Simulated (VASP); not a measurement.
# W₁₂HO, adsorption on a surface: which settings are enough?

W₁₂HO, slab, 14 atoms in the cell. RPBE; PAW potentials W_sv, O, H (PBE set). VASP 6.6.1.

Wanted: adsorption energy within 0.03 eV per adsorbate; forces on adsorbate within 0.05 eV/Å.

Crystal: W, Im-3m; k-point spacing in the plane (1/Å): 0.3; Face: (1 0 0); Atomic planes: 3.

The series start from vacuum (Å): 12; Cutoff ENCUT (eV): 525; k spacing (1/Å): 0.3; Smearing SIGMA (eV): 0.1; vacuum around the gas molecule (Å): 10; correction: LDIPOL; PREC: Accurate; ALGO: Normal; atomic planes: 3. Each series keeps the choices made before it, and each single choice may use up half of a tolerance. Times cover all steps of a run.

## Vacuum (Å)

| Vacuum (Å) | Adsorption energy (eV per adsorbate) | Forces on adsorbate, largest deviation (eV/Å) | Time (s) |
|---|---|---|---|
| 8 | -0.508 | 0.011 | 1022 |
| 10 | -0.482 | 0.004 | 1275 |
| 12 | -0.482 | 0.007 | 1303 |
| 16 (reference) | -0.479 | 0.000 | 2037 |

Chosen: 10, the loosest value from which every tighter one stays within half of the tolerance.

## Cutoff ENCUT (eV)

| Cutoff ENCUT (eV) | Adsorption energy (eV per adsorbate) | Forces on adsorbate, largest deviation (eV/Å) | Time (s) |
|---|---|---|---|
| 400 | -0.484 | 0.061 | 824 |
| 460 | -0.483 | 0.034 | 1203 |
| 525 | -0.482 | 0.026 | 1275 |
| 725 (reference) | -0.480 | 0.000 | 2239 |

Chosen: 725; the next looser run is off by more than half of the tolerance, so convergence isn't shown beyond this value.

A joint check of all choices isn't shown.

## The input

INCAR.step1:
```
ALGO = Normal ; EDIFF = 1E-6
EDIFFG = -0.01 ; ENCUT = 725
GGA = RP ; IBRION = 2
ISMEAR = 0 ; ISYM = 0
LASPH = True ; LCHARG = False
LREAL = False ; LWAVE = False
NELM = 120 ; NSW = 40
PREC = Accurate ; SIGMA = 0.01
```

INCAR.step3:
```
ALGO = Normal ; AMIN = 0.01
DIPOL = 0.5 0.5 0.5 ; EDIFF = 1E-7
ENCUT = 725 ; GGA = RP
IDIPOL = 3 ; ISMEAR = 1
KPAR = 4 ; LASPH = True
LCHARG = False ; LDIPOL = True
LREAL = Auto ; LVACPOTAV = True
LVHAR = True ; LWAVE = False
NELM = 120 ; PREC = Accurate
SIGMA = 0.1
```

KPOINTS.step1:
```
Automatic mesh
0
Gamma
  1 1 1
  0 0 0
```

KPOINTS.step3:
```
Automatic mesh
0
Gamma
  4 4 1
  0 0 0
```

POSCAR.step1:
```
H2O
1.0
   11.5200000000      0.0000000000      0.0000000000
    0.0000000000     11.8200000000      0.0000000000
    0.0000000000      0.0000000000     12.1200000000
O H
1 2
Direct
    0.5000000000      0.5000000000      0.4756600660
    0.5659722222      0.5000000000      0.5243399340
    0.4340277778      0.5000000000      0.5243399340
```

POSCAR.step2:
```
H
1.0
   10.7500000000      0.0000000000      0.0000000000
    0.0000000000     11.0500000000      0.0000000000
    0.0000000000      0.0000000000     11.3500000000
H
2
Direct
    0.5000000000      0.5000000000      0.4669603524
    0.5000000000      0.5000000000      0.5330396476
```

POSCAR.step3:
```
W
1.0
    6.3928796735      0.0000000000      0.0000000000
    0.0000000000      6.3928796735      0.0000000000
    0.0000000000      0.0000000000     13.1964398372
W
12
Direct
    0.1250000000      0.1250000000      0.3788900690
    0.1250000000      0.6250000000      0.3788900690
    0.6250000000      0.1250000000      0.3788900690
    0.6250000000      0.6250000000      0.3788900690
    0.3750000000      0.3750000000      0.5000000000
    0.3750000000      0.8750000000      0.5000000000
    0.8750000000      0.3750000000      0.5000000000
    0.8750000000      0.8750000000      0.5000000000
    0.6250000000      0.6250000000      0.6211099310
    0.6250000000      0.1250000000      0.6211099310
    0.1250000000      0.6250000000      0.6211099310
    0.1250000000      0.1250000000      0.6211099310
```

POSCAR.step4:
```
HW12O
1.0
    6.3928796735      0.0000000000      0.0000000000
    0.0000000000      6.3928796735      0.0000000000
    0.0000000000      0.0000000000     16.3408398373
W O H
12 1 1
Direct
    0.1250000000      0.1250000000      0.3059818253
    0.1250000000      0.6250000000      0.3059818253
    0.6250000000      0.1250000000      0.3059818253
    0.6250000000      0.6250000000      0.3059818253
    0.3750000000      0.3750000000      0.4037870749
    0.3750000000      0.8750000000      0.4037870749
    0.8750000000      0.3750000000      0.4037870749
    0.8750000000      0.8750000000      0.4037870749
    0.6250000000      0.6250000000      0.5015923244
    0.6250000000      0.1250000000      0.5015923244
    0.1250000000      0.6250000000      0.5015923244
    0.1250000000      0.1250000000      0.5015923244
    0.6250000000      0.6250000000      0.6383294825
    0.6797484104      0.6250000000      0.6940181747
```

Commands (each step's output is kept before the next begins):
```
cat potpaw_PBE.64/O/POTCAR potpaw_PBE.64/H/POTCAR > POTCAR
cp INCAR.step1 INCAR
cp KPOINTS.step1 KPOINTS
cp POSCAR.step1 POSCAR
mpirun -np 4 vasp_gam > vasp.out
cat potpaw_PBE.64/H/POTCAR > POTCAR
rm WAVECAR CHG
cp POSCAR.step2 POSCAR
mpirun -np 4 vasp_gam > vasp.out
cat potpaw_PBE.64/W_sv/POTCAR > POTCAR
rm WAVECAR CHG
cp INCAR.step3 INCAR
cp KPOINTS.step3 KPOINTS
cp POSCAR.step3 POSCAR
mpirun -np 4 vasp_std > vasp.out
cat potpaw_PBE.64/W_sv/POTCAR potpaw_PBE.64/O/POTCAR potpaw_PBE.64/H/POTCAR > POTCAR
rm WAVECAR CHG
cp POSCAR.step4 POSCAR
mpirun -np 4 vasp_std > vasp.out
```

Limits: OH on the (100) face, one per 2×2 surface cell, energies counted from the clean slab and H₂O less half an H₂ molecule; the program found no field-free region, so the vacuum level is rough; the atoms keep their starting positions, so the number serves for convergence, not as the relaxed result.

The chosen input took VASP 6.6.1 2239 s on 4 cores (AMD EPYC 7R13 (Zen 3)), a shared host.

## An input that fails: cutoff far too low

It runs to its end, but against the unchanged starting input it is off by 0.041 eV per adsorbate in the adsorption energy, 0.815 eV/Å in the forces on adsorbate.

Changes against the starting input:
```
(all steps)
- ENCUT = 525
+ ENCUT = 220
```
